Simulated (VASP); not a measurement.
# LaHg2 (P6/mmm) in VASP: single point with r2SCAN

Aim: the single point of LaHg2 with r2SCAN.

All numbers are computed with VASP 6.6.1; they aren't measurements. Logs are shortened: lines on timing, memory, paths and dates and some standing lists are left out, and cuts for length are marked.

**1. The cell of the first run**

Symmetry: P6/mmm, No. 191, hexagonal system. The conventional cell has a = 5.012 Å, b = 5.012 Å, c = 3.663 Å, α = 90.00°, β = 90.00°, γ = 120.00°. La (site symmetry 6/mmm) has 12 Hg at 3.42 Å and 2 La at 3.66 Å within 4.5 Å. Hg (site symmetry -6m2) has 5 Hg at 2.89 to 3.66 Å and 6 La at 3.42 Å within 3.8 Å.

**2. Single point, r2SCAN**

POSCAR reads:

```
LaHg2
1.0
    5.0118260702      0.0000000000      0.0000000000
   -2.5059130351      4.3403686962      0.0000000000
    0.0000000000      0.0000000000      3.6634773928
La Hg
1 2
Direct
    0.0000000000      0.0000000000      0.0000000000
    0.6666666667      0.3333333333      0.5000000000
    0.3333333333      0.6666666667      0.5000000000
```

INCAR.step1 reads:

```
SYSTEM = LaHg2
PREC = Accurate
ENCUT = 520
ISMEAR = 0
SIGMA = 0.1
LREAL = .FALSE.
LASPH = .TRUE.
NELM = 100
NBANDS = 24
GGA = PE
ALGO = Normal
EDIFF = 1E-4
LWAVE = .TRUE.
LCHARG = .FALSE.
```

INCAR.step2 reads:

```
SYSTEM = LaHg2
PREC = Accurate
ENCUT = 520
EDIFF = 1E-6
ISMEAR = 0
SIGMA = 0.1
LREAL = .FALSE.
LASPH = .TRUE.
NELM = 100
ALGO = Normal
ISIF = 2
LWAVE = .FALSE.
LCHARG = .TRUE.
METAGGA = R2SCAN
LMIXTAU = .TRUE.
LELF = .TRUE.
LVHAR = .TRUE.
NBANDS = 24
ISTART = 1
```

KPOINTS reads:

```
regular mesh
0
G
  12 12 14
  0 0 0
```

Potentials or basis: VASP PAW PBE potentials, release 64 (La, Hg).

On the command line:

```console
> cat potpaw_PBE.64/La/POTCAR potpaw_PBE.64/Hg/POTCAR > POTCAR
> cp INCAR.step1 INCAR
> mpirun -np 1 vasp_std > vasp.out
> cp INCAR.step2 INCAR
> mpirun -np 1 vasp_std > vasp.out
```

OUTCAR:

```text
SYSTEM = LaHg2
   PREC = Accurate
   ENCUT = 520
   EDIFF = 1E-6
   ISMEAR = 0
   LREAL = .FALSE.
   LASPH = .TRUE.
   NELM = 100
   ISIF = 2
   METAGGA = R2SCAN
   ISTART = 1

 ion  position               nearest neighbor table
   1  0.000  0.000  0.000-   2 3.42   3 3.42   2 3.42   3 3.42   2 3.42   2 3.42   3 3.42   3 3.42
                             2 3.42   2 3.42   3 3.42   3 3.42
   2  0.667  0.333  0.500-   3 2.89   3 2.89   3 2.89   1 3.42   1 3.42   1 3.42   1 3.42   1 3.42
                             1 3.42
   3  0.333  0.667  0.500-   2 2.89   2 2.89   2 2.89   1 3.42   1 3.42   1 3.42   1 3.42   1 3.42
                             1 3.42

  LATTYP: Found a hexagonal cell.
 ALAT       =     5.0118260702
 C/A-ratio  =     0.7309665861

  Lattice vectors:

 A1 = (   5.0118260702,   0.0000000000,   0.0000000000)
 A2 = (  -2.5059130351,   4.3403686962,   0.0000000000)
 A3 = (   0.0000000000,   0.0000000000,   3.6634773928)

Analysis of symmetry for initial positions (statically):
=====================================================================
 Subroutine PRICEL returns:
 Original cell was already a primitive cell.

 Routine SETGRP: Setting up the symmetry group for a
 hexagonal supercell.

 Subroutine GETGRP returns: Found 24 space group operations
 (whereof 24 operations were pure point group operations)
 out of a pool of 24 trial point group operations.

The static configuration has the point symmetry D_6h.

Analysis of symmetry for dynamics (positions and initial velocities):
=====================================================================
 Subroutine PRICEL returns:
 Original cell was already a primitive cell.

 Routine SETGRP: Setting up the symmetry group for a
 hexagonal supercell.

 Subroutine GETGRP returns: Found 24 space group operations
 (whereof 24 operations were pure point group operations)
 out of a pool of 24 trial point group operations.

The dynamic configuration has the point symmetry D_6h.

 Subroutine INISYM returns: Found 24 space group operations
 (whereof 24 operations are pure point group operations),
 and found     1 'primitive' translations

----------------------------------------------------------------------------------------

                                     Primitive cell

  volume of cell :      79.6923

  direct lattice vectors                    reciprocal lattice vectors
     5.011826070  0.000000000  0.000000000     0.199528073  0.115197587  0.000000000
    -2.505913035  4.340368696  0.000000000     0.000000000  0.230395174  0.000000000
     0.000000000  0.000000000  3.663477393     0.000000000  0.000000000  0.272964698

  length of vectors
     5.011826070  5.011826070  3.663477393     0.230395174  0.230395174  0.272964698

  position of ions in fractional coordinates (direct lattice)
     0.000000000  0.000000000  0.000000000
     0.666666667  0.333333333  0.500000000
     0.333333333  0.666666667  0.500000000

  ion indices of the primitive-cell ions
   primitive index   ion index
                 1           1
                 2           2
                 3           3

----------------------------------------------------------------------------------------

 KPOINTS: regular mesh

Automatic generation of k-mesh.
 Grid dimensions read from file:
 generate k-points for:   12   12   14

 Generating k-lattice:

  Cartesian coordinates                     Fractional coordinates (reciprocal lattice)
     0.016627339  0.009599799  0.000000000     0.083333333 -0.000000000  0.000000000
     0.000000000  0.019199598  0.000000000     0.000000000  0.083333333  0.000000000
     0.000000000  0.000000000  0.019497478     0.000000000  0.000000000  0.071428571

  Length of vectors
     0.019199598  0.019199598  0.019497478

  Shift w.r.t. Gamma in fractional coordinates (k-lattice)
     0.000000000  0.000000000  0.000000000

 Subroutine IBZKPT returns following result:
 ===========================================

 Found    152 irreducible k-points:

 Following reciprocal coordinates:
            Coordinates               Weight
  0.000000  0.000000  0.000000      1.000000
  0.083333  0.000000  0.000000      6.000000
  0.166667  0.000000  0.000000      6.000000
  0.250000  0.000000  0.000000      6.000000
  0.333333  0.000000  0.000000      6.000000
  0.416667  0.000000  0.000000      6.000000
[... 16 lines left out ...]
  0.250000  0.000000  0.071429     12.000000
  0.333333  0.000000  0.071429     12.000000
 [... further k-points ...]
   k-points           NKPTS =    152   k-points in BZ     NKDIM =    152   number of bands    NBANDS=     24
   number of dos      NEDOS =    301   number of ions     NIONS =      3
   total plane-waves  NPLWV =  44800
   dimension x,y,z NGX =    40 NGY =   40 NGZ =   28
   dimension x,y,z NGXF=    80 NGYF=   80 NGZF=   56
   ions per type =               1   2
   NGX,Y,Z   is equivalent  to a cutoff of  13.27, 13.27, 12.71 a.u.
   NGXF,Y,Z  is equivalent  to a cutoff of  26.54, 26.54, 25.41 a.u.
 SYSTEM =  LaHg2
   PREC   = accura    normal or accurate (medium, high low for compatibility)
   ISTART =      1    job   : 0-new  1-cont  2-samecut
   ICHARG =      0    charge: 1-file 2-atom 10-const
   ISPIN  =      1    spin polarized calculation?
   LNONCOLLINEAR =      F non collinear calculations
   LSORBIT =      F    spin-orbit coupling
   LASPH  =      T    aspherical Exc in radial PAW
   ENCUT  =  520.0 eV  38.22 Ry    6.18 a.u.   9.32  9.32  6.81*2*pi/ulx,y,z
   NELM   =    100;   NELMIN=  2; NELMDL=  0     # of ELM steps
   EDIFF  = 0.1E-05   stopping-criterion for ELM
   LREAL  =      F    real-space projection
   EDIFFG = 0.1E-04   stopping-criterion for IOM
   NSW    =      0    number of steps for IOM
   IBRION =     -1    ionic relax: 0-MD 1-quasi-New 2-CG
   NFREE  =      0    steps in history (QN), initial steepest desc. (CG)
   ISIF   =      2    stress and relaxation
   ISYM   =      2    0-nonsym 1-usesym 2-fastsym
   POTIM  = 0.5000    time-step for ionic-motion
   TEBEG  =    0.0;   TEEND  =   0.0 temperature during run
   PSTRESS=    0.0 pullay stress
   NELECT =      35.0000    total number of electrons
   NUPDOWN=      -1.0000    fix difference up-down
   EMIN   =  10.00;   EMAX   =-10.00  energy-range for DOS
   EFERMI =   0.00;   METHOD = LEGACY
   ISMEAR =     0;   SIGMA  =   0.10  broadening in eV -4-tet -1-fermi 0-gaus
   EFERMI_NEDOS =   21; number of points for ismear=-14 and -15
   IALGO  =     38    algorithm
   IMIX   =      4    mixing-type and parameters
     AMIX     =   0.40;   BMIX     =  1.00
     AMIX_MAG =   1.60;   BMIX_MAG =  1.00
  volume/ion in A,a.u.               =      26.56       179.26
  Fermi-wavevector in a.u.,A,eV,Ry     =   1.244397  2.351569 21.068932  1.548523
  Thomas-Fermi vector in A             =   2.378665
   LORBIT       =      0    0 simple, 1 ext, 2 COOP (PROOUT), +10 PAW based schemes
   METAGGA = R2SCAN    functional components
   LHFCALC =     F    Hartree Fock is set to
   AEXX    =    0.0000 exact exchange contribution
   IVDW    =     0    specifies the selected vdW correction
   LEPSILON=     F    determine dielectric tensor
   LRPA    =     F    only Hartree local field effects (RPA)
 non-spin polarized calculation
 Gauss-broadening in eV      SIGMA  =   0.10
  energy-cutoff  :      520.00
  volume of cell :       79.69
 maximum number of plane-waves:      2173
 NGX is ok and might be reduce to    40
   NGX = 19   NGY = 19   NGZ = 13

 number of electron      34.9999996 magnetization

 Free energy of the ion-electron system (eV)
  ---------------------------------------------------
  ext. energy  EPLUGINS =         0.00000000
  ---------------------------------------------------
  free energy    TOTEN  =      -130.20169136 eV

  energy without entropy =     -130.18900167  energy(sigma->0) =     -130.19534651

 E-fermi :   5.8216     XC(G=0): -11.2538

 val. band max:        5.8068906048   @ k =   0.1667   0.0833   0.0714
 cond. band min:       5.8244586282   @ k =   0.2500   0.1667   0.3571
 fundamental gap:      0.0175680234
 Fermi energy:         5.8216105090

 k-point     1 :       0.0000    0.0000    0.0000
  band No.  band energies     occupation
      1     -28.7052      2.00000
      2     -11.9786      2.00000
      3     -11.9786      2.00000
      4     -11.5704      2.00000
      5      -3.0975      2.00000
      6      -2.2645      2.00000
[... 16 lines left out ...]
     23       7.7515      0.00000
     24       7.8007      0.00000

 k-point     2 :       0.0833    0.0000    0.0000
  band No.  band energies     occupation
      1     -28.7049      2.00000
      2     -11.9866      2.00000
      3     -11.9793      2.00000
      4     -11.5706      2.00000
      5      -3.0444      2.00000
      6      -2.2352      2.00000
[... 16 lines left out ...]
     23       7.7524      0.00000
     24       7.7949      0.00000

 k-point     3 :       0.1667    0.0000    0.0000
  band No.  band energies     occupation
      1     -28.7041      2.00000
      2     -12.0081      2.00000
      3     -11.9811      2.00000
      4     -11.5713      2.00000
      5      -2.9132      2.00000
      6      -2.3739      2.00000
[... 16 lines left out ...]
     23       7.7555      0.00000
     24       7.7787      0.00000

 k-point     4 :       0.2500    0.0000    0.0000
  band No.  band energies     occupation
      1     -28.7029      2.00000
      2     -12.0365      2.00000
      3     -11.9837      2.00000
      4     -11.5722      2.00000
      5      -2.7846      2.00000
      6      -2.5120      2.00000
[... 16 lines left out ...]
     23       7.7626      0.00000
     24       7.7631      0.00000

 k-point     5 :       0.3333    0.0000    0.0000
  band No.  band energies     occupation
      1     -28.7018      2.00000
      2     -12.0640      2.00000
      3     -11.9862      2.00000
      4     -11.5731      2.00000
      5      -2.7795      2.00000
      6      -2.5545      2.00000
[... 451 lines left out ...]
 k-point    22 :       0.1667    0.0000    0.0714
  band No.  band energies     occupation
      1     -28.6997      2.00000
      2     -12.0014      2.00000
      3     -11.9752      2.00000
      4     -11.6229      2.00000
      5      -2.8989      2.00000
      6      -2.3733      2.00000
[... 16 lines left out ...]
     23       7.7528      0.00000
     24       7.7774      0.00000

 k-point    23 :       0.2500    0.0000    0.0714
  band No.  band energies     occupation
      1     -28.6986      2.00000
      2     -12.0293      2.00000
      3     -11.9780      2.00000
      4     -11.6229      2.00000
      5      -2.7861      2.00000
      6      -2.5033      2.00000
[... 16 lines left out ...]
     23       7.7540      0.00000
     24       7.7603      0.00000

 k-point    24 :       0.3333    0.0000    0.0714
  band No.  band energies     occupation
      1     -28.6976      2.00000
      2     -12.0562      2.00000
      3     -11.9807      2.00000
      4     -11.6231      2.00000
      5      -2.7820      2.00000
      6      -2.5578      2.00000
[... 16 lines left out ...]
     23       7.7568      0.00000
     24       7.7715      0.00000

 [... further k-points ...]
[... 5 lines left out ...]
  --------------------------------------------------------------------------------------
  -------------------------------------------------------------------------------------
  Total        0.1218392      0.1218392      0.0351492      0.0000000      0.0000000      0.0000000
  in kB        2.4495222      2.4495222      0.7066584      0.0000000      0.0000000      0.0000000
  external PRESSURE =       1.8685676 kB  Pullay stress =       0.0000000 kB

 VOLUME and BASIS-vectors are now :
 -----------------------------------------------------------------------------
  energy-cutoff  :      520.00
  volume of cell :       79.69
      direct lattice vectors                 reciprocal lattice vectors
     5.011826070  0.000000000  0.000000000     0.199528073  0.115197587  0.000000000
    -2.505913035  4.340368696  0.000000000     0.000000000  0.230395174  0.000000000
     0.000000000  0.000000000  3.663477393     0.000000000  0.000000000  0.272964698

 POSITION                                       TOTAL-FORCE (eV/Angst)
 -----------------------------------------------------------------------------------
      0.00000      0.00000      0.00000         0.000000      0.000000      0.000000
      2.50591      1.44679      1.83174         0.000000     -0.000000      0.000000
     -0.00000      2.89358      1.83174        -0.000000      0.000000      0.000000
 -----------------------------------------------------------------------------------
    total drift:                               -0.000000     -0.000000      0.000000

  FREE ENERGIE OF THE ION-ELECTRON SYSTEM (eV)
  ---------------------------------------------------
  free  energy   TOTEN  =      -130.2016913554 eV

  energy  without entropy=     -130.1890016684  energy(sigma->0) =     -130.19534651
```

Wall time 15 min (1 thread of Intel Xeon Platinum 8488C (Sapphire Rapids), shared host); peak memory 0.46 GiB.

What came out:

| Property | Result |
| --- | --- |
| Free energy | -130.2017 eV |
| Pressure | 0.2 GPa |
| Band gap on the k mesh | zero (an odd number of electrons rules out a gap without spin polarisation) |

Levels at points of the mesh, in eV from the Fermi level:
| k point | band 14 | band 15 | band 16 | band 17 | band 18 | band 19 | band 20 | band 21 |
| --- | --- | --- | --- | --- | --- | --- | --- | --- |
| (0.00, 0.00, 0.00) | -7.22 | -7.22 | -1.05 | -1.05 | -0.54 | -0.16 | 1.63 | 1.63 |
| (0.50, 0.00, 0.00) | -6.98 | -5.54 | -5.50 | -0.42 | -0.21 | 1.65 | 1.71 | 1.85 |
| (0.00, 0.00, 0.50) | -6.83 | -5.45 | -2.89 | 0.80 | 0.80 | 1.02 | 1.02 | 1.42 |
| (0.50, 0.00, 0.50) | -6.76 | -5.12 | -3.21 | -1.68 | -0.84 | -0.25 | 1.67 | 1.79 |

Caveat: the PAW data sets were made with another functional, which shifts forces and pressure a little; spin-orbit coupling is left out, which moves the levels of the heavy elements.
